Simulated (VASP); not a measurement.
# Tm3BF (Pm-3m) in VASP: notebook

Tm3BF is run at these levels: PBE; tasks: single point, relaxation of cell and atoms.

All numbers are computed with VASP 6.6.1; they aren't measurements. Logs are shortened: lines on timing, memory, paths and dates and some standing lists are left out, and cuts for length are marked.

## (1) The cell of the first run

It takes space group Pm-3m (No. 221, cubic). Conventional cell: a = 4.601 Å, b = 4.601 Å, c = 4.601 Å, α = 90.00°, β = 90.00°, γ = 90.00°. Within 3.0 Å of Tm (site symmetry 4/mmm) lie 2 B at 2.30 Å. Within 3.0 Å of B (site symmetry m-3m) lie 6 Tm at 2.30 Å. Within 4.3 Å of F (site symmetry m-3m) lie 12 Tm at 3.25 Å and 8 B at 3.98 Å.

The cell was built from a structure type or drawn by symmetry, and may not be a known phase.

## (2) Single point, PBE

INCAR

```
SYSTEM = Tm3BF
PREC = Accurate
ENCUT = 600
EDIFF = 1E-6
ISMEAR = 0
SIGMA = 0.1
LREAL = .False.
LASPH = .True.
NELM = 200
ALGO = Normal
ISIF = 2
LWAVE = .False.
LCHARG = .False.
GGA = PE
NBANDS = 26
GGA_COMPAT = .False.
LMAXMIX = 6
```

KPOINTS

```
regular mesh
0
Gamma
  4 4 4
  0 0 0
```

POSCAR

```
Tm3BF
1.0
    4.6013226700      0.0000000000      0.0000000000
    0.0000000000      4.6013226700      0.0000000000
    0.0000000000      0.0000000000      4.6013226700
Tm B F
3 1 1
Direct
    0.0000000000      0.5000000000      0.5000000000
    0.5000000000      0.0000000000      0.5000000000
    0.5000000000      0.5000000000      0.0000000000
    0.5000000000      0.5000000000      0.5000000000
    0.0000000000      0.0000000000      0.0000000000
```

Potentials or basis: VASP PAW PBE potentials, release 64 (Tm_3, B, F), 4f in core.

Command:

```console
> cat potpaw_PBE.64/Tm_3/POTCAR potpaw_PBE.64/B/POTCAR potpaw_PBE.64/F/POTCAR > POTCAR
> mpirun -np 1 vasp_std > vasp.out
```

OUTCAR:

```text
SYSTEM = Tm3BF
   PREC = Accurate
   ENCUT = 600
   EDIFF = 1E-6
   ISMEAR = 0
   LREAL = .False.
   LASPH = .True.
   NELM = 200
   ISIF = 2
   GGA = PE

 ion  position               nearest neighbor table
   1  0.000  0.500  0.500-   4 2.30   4 2.30   2 3.25   3 3.25   2 3.25   2 3.25   3 3.25   3 3.25
                             3 3.25   2 3.25
   2  0.500  0.000  0.500-   4 2.30   4 2.30   1 3.25   3 3.25   1 3.25   3 3.25   3 3.25   3 3.25
                             1 3.25   1 3.25
   3  0.500  0.500  0.000-   4 2.30   4 2.30   1 3.25   1 3.25   2 3.25   2 3.25   2 3.25   2 3.25
                             1 3.25   1 3.25
   4  0.500  0.500  0.500-   1 2.30   2 2.30   3 2.30   3 2.30   2 2.30   1 2.30
   5  0.000  0.000  0.000-

  LATTYP: Found a simple cubic cell.
 ALAT       =     4.6013226700

  Lattice vectors:

 A1 = (   4.6013226700,   0.0000000000,   0.0000000000)
 A2 = (   0.0000000000,   4.6013226700,   0.0000000000)
 A3 = (   0.0000000000,   0.0000000000,   4.6013226700)

Analysis of symmetry for initial positions (statically):
=====================================================================
 Subroutine PRICEL returns:
 Original cell was already a primitive cell.

 Routine SETGRP: Setting up the symmetry group for a
 simple cubic supercell.

 Subroutine GETGRP returns: Found 48 space group operations
 (whereof 48 operations were pure point group operations)
 out of a pool of 48 trial point group operations.

The static configuration has the point symmetry O_h .

Analysis of symmetry for dynamics (positions and initial velocities):
=====================================================================
 Subroutine PRICEL returns:
 Original cell was already a primitive cell.

 Routine SETGRP: Setting up the symmetry group for a
 simple cubic supercell.

 Subroutine GETGRP returns: Found 48 space group operations
 (whereof 48 operations were pure point group operations)
 out of a pool of 48 trial point group operations.

The dynamic configuration has the point symmetry O_h .

 Subroutine INISYM returns: Found 48 space group operations
 (whereof 48 operations are pure point group operations),
 and found     1 'primitive' translations

[... 83 lines left out ...]
   ENCUT  =  600.0 eV  44.10 Ry    6.64 a.u.   9.19  9.19  9.19*2*pi/ulx,y,z
   NELM   =    200;   NELMIN=  2; NELMDL= -5     # of ELM steps
   EDIFF  = 0.1E-05   stopping-criterion for ELM
   LREAL  =      F    real-space projection
   EDIFFG = 0.1E-04   stopping-criterion for IOM
   NSW    =      0    number of steps for IOM
   IBRION =     -1    ionic relax: 0-MD 1-quasi-New 2-CG
   NFREE  =      0    steps in history (QN), initial steepest desc. (CG)
   ISIF   =      2    stress and relaxation
   ISYM   =      2    0-nonsym 1-usesym 2-fastsym
   POTIM  = 0.5000    time-step for ionic-motion
   TEBEG  =    0.0;   TEEND  =   0.0 temperature during run
   PSTRESS=    0.0 pullay stress
   NELECT =      37.0000    total number of electrons
   NUPDOWN=      -1.0000    fix difference up-down
   EMIN   =  10.00;   EMAX   =-10.00  energy-range for DOS
   EFERMI =   0.00;   METHOD = LEGACY
   ISMEAR =     0;   SIGMA  =   0.10  broadening in eV -4-tet -1-fermi 0-gaus
   EFERMI_NEDOS =   21; number of points for ismear=-14 and -15
   IALGO  =     38    algorithm
   IMIX   =      4    mixing-type and parameters
     AMIX     =   0.40;   BMIX     =  1.00
     AMIX_MAG =   1.60;   BMIX_MAG =  1.00
  volume/ion in A,a.u.               =      19.48       131.48
  Fermi-wavevector in a.u.,A,eV,Ry     =   1.185567  2.240396 19.123924  1.405569
  Thomas-Fermi vector in A             =   2.321758
   LORBIT       =      0    0 simple, 1 ext, 2 COOP (PROOUT), +10 PAW based schemes
   GGA     = PE    functional components
   LHFCALC =     F    Hartree Fock is set to
   AEXX    =    0.0000 exact exchange contribution
   IVDW    =     0    specifies the selected vdW correction
   LEPSILON=     F    determine dielectric tensor
   LRPA    =     F    only Hartree local field effects (RPA)
 non-spin polarized calculation
 Gauss-broadening in eV      SIGMA  =   0.10
  energy-cutoff  :      600.00
  volume of cell :       97.42
 maximum number of plane-waves:      3294
 NGX is ok and might be reduce to    40
   NGX = 19   NGY = 19   NGZ = 19

 number of electron      36.9999996 magnetization

 Free energy of the ion-electron system (eV)
  ---------------------------------------------------
  ext. energy  EPLUGINS =         0.00000000
  ---------------------------------------------------
  free energy    TOTEN  =       -22.34321595 eV

  energy without entropy =      -22.31081966  energy(sigma->0) =      -22.32701781

 E-fermi :   3.4186     XC(G=0): -10.2430

 val. band max:        3.3972006539   @ k =   0.5000   0.5000   0.2500
 cond. band min:       3.4367845031   @ k =   0.2500   0.2500   0.0000
 fundamental gap:      0.0395838492
 Fermi energy:         3.4186488389

 k-point     1 :       0.0000    0.0000    0.0000
  band No.  band energies     occupation
      1     -21.9850      2.00000
      2     -21.9850      2.00000
      3     -21.9850      2.00000
      4     -21.5808      2.00000
      5     -21.5808      2.00000
      6     -21.5808      2.00000
[... 279 lines left out ...]
     25       6.5395      0.00000
     26       6.5395      0.00000

------------------------ aborting loop because EDIFF is reached ----------------------------------------

  FORCE on cell =-STRESS in cart. coord.  units (eV):
  Direction    XX          YY          ZZ          XY          YZ          ZX
  --------------------------------------------------------------------------------------
  -------------------------------------------------------------------------------------
  Total       10.6324335     10.6324335     10.6324335      0.0000000      0.0000000      0.0000000
  in kB      174.8618992    174.8618992    174.8618992      0.0000000      0.0000000      0.0000000
  external PRESSURE =     174.8618992 kB  Pullay stress =       0.0000000 kB

 VOLUME and BASIS-vectors are now :
 -----------------------------------------------------------------------------
  energy-cutoff  :      600.00
  volume of cell :       97.42
      direct lattice vectors                 reciprocal lattice vectors
     4.601322670  0.000000000  0.000000000     0.217328814  0.000000000  0.000000000
     0.000000000  4.601322670  0.000000000     0.000000000  0.217328814  0.000000000
     0.000000000  0.000000000  4.601322670     0.000000000  0.000000000  0.217328814

 POSITION                                       TOTAL-FORCE (eV/Angst)
 -----------------------------------------------------------------------------------
      0.00000      2.30066      2.30066         0.000000      0.000000      0.000000
      2.30066      0.00000      2.30066         0.000000      0.000000      0.000000
      2.30066      2.30066      0.00000         0.000000      0.000000      0.000000
      2.30066      2.30066      2.30066         0.000000      0.000000      0.000000
      0.00000      0.00000      0.00000         0.000000      0.000000      0.000000
 -----------------------------------------------------------------------------------
    total drift:                               -0.000000     -0.000000     -0.000000

  FREE ENERGIE OF THE ION-ELECTRON SYSTEM (eV)
  ---------------------------------------------------
  free  energy   TOTEN  =       -22.3432159487 eV

  energy  without entropy=      -22.3108196650  energy(sigma->0) =      -22.32701781
```

stdout:

```text
POSCAR found type information on POSCAR TmB F
 POSCAR found :  3 types and       5 ions
 scaLAPACK will be used
 LDA part: xc-table for (Slater+PW92), standard interpolation
 POSCAR, INCAR and KPOINTS ok, starting setup
 FFT: planning ... GRIDC
 FFT: planning ... GRID_SOFT
 FFT: planning ... GRID
 WAVECAR not read
 entering main loop
```

It took 18 s on 1 thread of Intel Xeon 6975P-C (Granite Rapids), shared host; peak memory 0.25 GiB.

Results:

* Free energy: -22.3432 eV
* Pressure: 17.5 GPa
* Band gap on the k mesh: zero (an odd number of electrons rules out a gap without spin polarisation)

Caveat: the cell stands under pressure; spin-orbit coupling is left out, which moves the levels of the heavy elements; the 4f electrons are frozen in the core, so they carry no moment and show no levels; an odd number of electrons without spin polarisation forces a metal; a magnetic or distorted state may lie lower; the run has no spin polarisation. Spin polarisation is off, so any magnetic state and its effect on volume and gap are missing.

## (3) Single point, PBE

This run uses another cell than the first one, of 23.92 Å³/atom.

INCAR

```
SYSTEM = Tm3BF
ALGO = Normal
EDIFF = 1E-6
ENCUT = 600
GGA = PE
GGA_COMPAT = .False.
ISIF = 2
ISMEAR = 0
LASPH = .True.
LCHARG = .False.
LMAXMIX = 6
LREAL = .False.
LWAVE = .False.
NBANDS = 26
NELM = 200
PREC = Accurate
SIGMA = 0.1
```

KPOINTS

```
k-points
0
Gamma
  4 4 4
  0 0 0
```

Changes to POSCAR since step 2:

```diff
@@ -2,5 +2,5 @@
 1.0
-    4.6013226700      0.0000000000      0.0000000000
-    0.0000000000      4.6013226700      0.0000000000
-    0.0000000000      0.0000000000      4.6013226700
+    4.9266334101      0.0000000000      0.0000000000
+    0.0000000000      4.9266334101      0.0000000000
+    0.0000000000      0.0000000000      4.9266334101
 Tm B F
```

Potentials or basis: VASP PAW PBE potentials, release 64 (Tm_3, B, F), 4f in core.

Command:

```console
> cat potpaw_PBE.64/Tm_3/POTCAR potpaw_PBE.64/B/POTCAR potpaw_PBE.64/F/POTCAR > POTCAR
> mpirun -np 1 vasp_std > vasp.out
```

OUTCAR:

```text
SYSTEM = Tm3BF
   EDIFF = 1E-6
   ENCUT = 600
   GGA = PE
   ISIF = 2
   ISMEAR = 0
   LASPH = .True.
   LREAL = .False.
   NELM = 200
   PREC = Accurate

 ion  position               nearest neighbor table
   1  0.000  0.500  0.500-   4 2.46   4 2.46   2 3.48   3 3.48   2 3.48   2 3.48   3 3.48   3 3.48
                             3 3.48   2 3.48
   2  0.500  0.000  0.500-   4 2.46   4 2.46   1 3.48   3 3.48   1 3.48   3 3.48   3 3.48   3 3.48
                             1 3.48   1 3.48
   3  0.500  0.500  0.000-   4 2.46   4 2.46   1 3.48   1 3.48   2 3.48   2 3.48   2 3.48   2 3.48
                             1 3.48   1 3.48
   4  0.500  0.500  0.500-   1 2.46   2 2.46   3 2.46   3 2.46   2 2.46   1 2.46
   5  0.000  0.000  0.000-

  LATTYP: Found a simple cubic cell.
 ALAT       =     4.9266334101

  Lattice vectors:

 A1 = (   4.9266334101,   0.0000000000,   0.0000000000)
 A2 = (   0.0000000000,   4.9266334101,   0.0000000000)
 A3 = (   0.0000000000,   0.0000000000,   4.9266334101)

Analysis of symmetry for initial positions (statically):
=====================================================================
 Subroutine PRICEL returns:
 Original cell was already a primitive cell.

 Routine SETGRP: Setting up the symmetry group for a
 simple cubic supercell.

 Subroutine GETGRP returns: Found 48 space group operations
 (whereof 48 operations were pure point group operations)
 out of a pool of 48 trial point group operations.

The static configuration has the point symmetry O_h .

Analysis of symmetry for dynamics (positions and initial velocities):
=====================================================================
 Subroutine PRICEL returns:
 Original cell was already a primitive cell.

 Routine SETGRP: Setting up the symmetry group for a
 simple cubic supercell.
[... 112 lines left out ...]
   EFERMI_NEDOS =   21; number of points for ismear=-14 and -15
   IALGO  =     38    algorithm
   IMIX   =      4    mixing-type and parameters
     AMIX     =   0.40;   BMIX     =  1.00
     AMIX_MAG =   1.60;   BMIX_MAG =  1.00
  volume/ion in A,a.u.               =      23.92       161.39
  Fermi-wavevector in a.u.,A,eV,Ry     =   1.107283  2.092461 16.681761  1.226075
  Thomas-Fermi vector in A             =   2.243795
   LORBIT       =      0    0 simple, 1 ext, 2 COOP (PROOUT), +10 PAW based schemes
   GGA     = PE    functional components
   LHFCALC =     F    Hartree Fock is set to
   AEXX    =    0.0000 exact exchange contribution
   IVDW    =     0    specifies the selected vdW correction
   LEPSILON=     F    determine dielectric tensor
   LRPA    =     F    only Hartree local field effects (RPA)
 non-spin polarized calculation
 Gauss-broadening in eV      SIGMA  =   0.10
  energy-cutoff  :      600.00
  volume of cell :      119.58
 maximum number of plane-waves:      4032
 NGX is ok and might be reduce to    40
   NGX = 19   NGY = 19   NGZ = 19

 number of electron      36.9999999 magnetization

 Free energy of the ion-electron system (eV)
  ---------------------------------------------------
  ext. energy  EPLUGINS =         0.00000000
  ---------------------------------------------------
  free energy    TOTEN  =       -23.44996039 eV

  energy without entropy =      -23.42740268  energy(sigma->0) =      -23.43868153

 E-fermi :   2.4249     XC(G=0):  -9.3857

 val. band max:        2.3191265598   @ k =   0.5000   0.2500   0.2500
 cond. band min:       2.4361857583   @ k =   0.5000   0.5000   0.2500
 fundamental gap:      0.1170591985
 Fermi energy:         2.4249200770

 k-point     1 :       0.0000    0.0000    0.0000
  band No.  band energies     occupation
      1     -23.4433      2.00000
      2     -23.4433      2.00000
      3     -23.4433      2.00000
      4     -23.2960      2.00000
      5     -23.2960      2.00000
      6     -23.2960      2.00000
[... 279 lines left out ...]
     25       4.6530      0.00000
     26       4.6530      0.00000

------------------------ aborting loop because EDIFF is reached ----------------------------------------

  FORCE on cell =-STRESS in cart. coord.  units (eV):
  Direction    XX          YY          ZZ          XY          YZ          ZX
  --------------------------------------------------------------------------------------
  -------------------------------------------------------------------------------------
  Total        0.5336204      0.5336204      0.5336204      0.0000000      0.0000000      0.0000000
  in kB        7.1497731      7.1497731      7.1497731      0.0000000      0.0000000      0.0000000
  external PRESSURE =       7.1497731 kB  Pullay stress =       0.0000000 kB

 VOLUME and BASIS-vectors are now :
 -----------------------------------------------------------------------------
  energy-cutoff  :      600.00
  volume of cell :      119.58
      direct lattice vectors                 reciprocal lattice vectors
     4.926633410  0.000000000  0.000000000     0.202978366  0.000000000  0.000000000
     0.000000000  4.926633410  0.000000000     0.000000000  0.202978366  0.000000000
     0.000000000  0.000000000  4.926633410     0.000000000  0.000000000  0.202978366

 POSITION                                       TOTAL-FORCE (eV/Angst)
 -----------------------------------------------------------------------------------
      0.00000      2.46332      2.46332         0.000000      0.000000      0.000000
      2.46332      0.00000      2.46332         0.000000      0.000000      0.000000
      2.46332      2.46332      0.00000         0.000000      0.000000      0.000000
      2.46332      2.46332      2.46332         0.000000      0.000000      0.000000
      0.00000      0.00000      0.00000         0.000000      0.000000      0.000000
 -----------------------------------------------------------------------------------
    total drift:                               -0.000000     -0.000000     -0.000000

  FREE ENERGIE OF THE ION-ELECTRON SYSTEM (eV)
  ---------------------------------------------------
  free  energy   TOTEN  =       -23.4499603872 eV

  energy  without entropy=      -23.4274026779  energy(sigma->0) =      -23.43868153
```

OSZICAR:

```text
N       E                     dE             d eps       ncg     rms          rms(c)
DAV:   1     0.294759982121E+03    0.29476E+03   -0.16317E+04   520   0.146E+03
DAV:   2     0.290945721542E+02   -0.26567E+03   -0.25969E+03   544   0.499E+02
DAV:   3    -0.244570015345E+02   -0.53552E+02   -0.51293E+02   876   0.119E+02
DAV:   4    -0.294452220146E+02   -0.49882E+01   -0.48396E+01   864   0.344E+01
DAV:   5    -0.295102158557E+02   -0.64994E-01   -0.64605E-01   808   0.460E+00    0.375E+01
DAV:   6    -0.235944474416E+02    0.59158E+01   -0.31826E+01   716   0.209E+01    0.219E+01
DAV:   7    -0.235617354397E+02    0.32712E-01   -0.22680E+00   732   0.922E+00    0.128E+01
DAV:   8    -0.234954132223E+02    0.66322E-01   -0.74338E-01   868   0.490E+00    0.359E+00
DAV:   9    -0.234495368004E+02    0.45876E-01   -0.20207E-01   728   0.265E+00    0.669E-01
DAV:  10    -0.234499020202E+02   -0.36522E-03   -0.18094E-02   728   0.678E-01    0.239E-01
DAV:  11    -0.234500119012E+02   -0.10988E-03   -0.14222E-03   774   0.208E-01    0.153E-01
DAV:  12    -0.234499586330E+02    0.53268E-04   -0.29515E-04   832   0.103E-01    0.185E-02
DAV:  13    -0.234499615008E+02   -0.28678E-05   -0.21445E-05   646   0.252E-02    0.101E-02
DAV:  14    -0.234499602866E+02    0.12142E-05   -0.51346E-06   672   0.132E-02    0.104E-03
DAV:  15    -0.234499603872E+02   -0.10065E-06   -0.26083E-07   378   0.435E-03
   1 F= -.23449960E+02 E0= -.23438682E+02  d E =-.225577E-01
```

It took 20 s on 1 thread of Intel Xeon 6975P-C (Granite Rapids), shared host; peak memory 0.25 GiB.

Results:

* Free energy: -23.4500 eV
* Pressure: 0.7 GPa
* Band gap on the k mesh: zero (an odd number of electrons rules out a gap without spin polarisation)

Levels at points of the mesh, in eV from the Fermi level:
```csv
k point,band 14,band 15,band 16,band 17,band 18,band 19,band 20,band 21,band 22,band 23
"(0.00, 0.00, 0.00)",-4.05,-2.62,-0.79,-0.79,-0.32,-0.32,-0.32,0.41,0.41,0.41
"(0.50, 0.00, 0.00)",-4.11,-2.95,-0.75,-0.67,-0.67,-0.28,0.02,0.70,0.93,0.93
"(0.50, 0.50, 0.00)",-4.15,-2.90,-2.90,-1.34,0.38,0.64,0.64,1.38,1.38,1.62
"(0.50, 0.50, 0.50)",-4.17,-3.59,-3.59,-3.59,-0.25,1.56,1.56,1.56,1.72,1.72
```

Caveat: spin-orbit coupling is left out, which moves the levels of the heavy elements; the 4f electrons are frozen in the core, so they carry no moment and show no levels; an odd number of electrons without spin polarisation forces a metal; a magnetic or distorted state may lie lower; the run has no spin polarisation.

(Part 1 of 2 ends here.)
